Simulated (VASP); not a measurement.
Crystal: TlF.

```
CELL_PARAMETERS angstrom
0.00000 2.74750 3.04000
2.59000 0.00000 3.04000
2.59000 2.74750 0.00000
ATOMIC_POSITIONS crystal
Tl 0.00000 0.00000 0.00000
F 0.50000 0.50000 0.50000
```

| Property | Result |
| --- | --- |
| Program | VASP 6.6.1 |
| Task | single point |
| Functional | PBE |
| Potentials or basis | VASP PAW PBE potentials, release 64 (Tl_d, F) |
| Cutoff | 900 eV |
| k mesh | 12 × 12 × 12 |
| Occupations | gaussian, width 0.05 eV |
| Spin | no spin polarisation |

On this cell: pressure 3.8 GPa; largest force under 0.003 eV/Å; band gap on the k mesh 1.93 eV, direct.

The same run follows on a disturbed copy (grid = ENCUT=900 k=12x12x12 ISMEAR=0 SIGMA=0.05 PREC=Accurate EDIFF=1e-08 LREAL=False ADDGRID=False LASPH=True; atoms moved at random, drawn with an rms of 0.1 Å):

```
Tl F
1.0
     0.00000    2.74750    3.04000
     2.59000    0.00000    3.04000
     2.59000    2.74750    0.00000
Tl F
1 1
Direct
  0.02697 0.96806 0.03175
  0.49835 0.50709 0.49081
```

Task: What changes?

Result: 

Forces in eV/Å, atoms in the order of the input:
```
Tl  -0.008 -0.120 -0.014
F    0.008  0.120  0.014
```

Stress tensor (GPa, compression positive):
```
7.73 0.00 0.00
0.00 4.57 0.00
0.00 0.00 0.22
```

Caveats: spin-orbit coupling is left out, which as a rule narrows the gap of such compounds by several tenths of an eV.

A k mesh can miss the band edges.

Of two timed runs behind this (PBE single point; inputs of 2 atoms), the shorter took 3.7 min of wall time and the longer 9.9 min, on one MPI rank of Intel Xeon 6975P-C (Granite Rapids). Launch command: `mpirun -np 1 vasp_std > vasp.out`. The hosts were shared with other jobs.
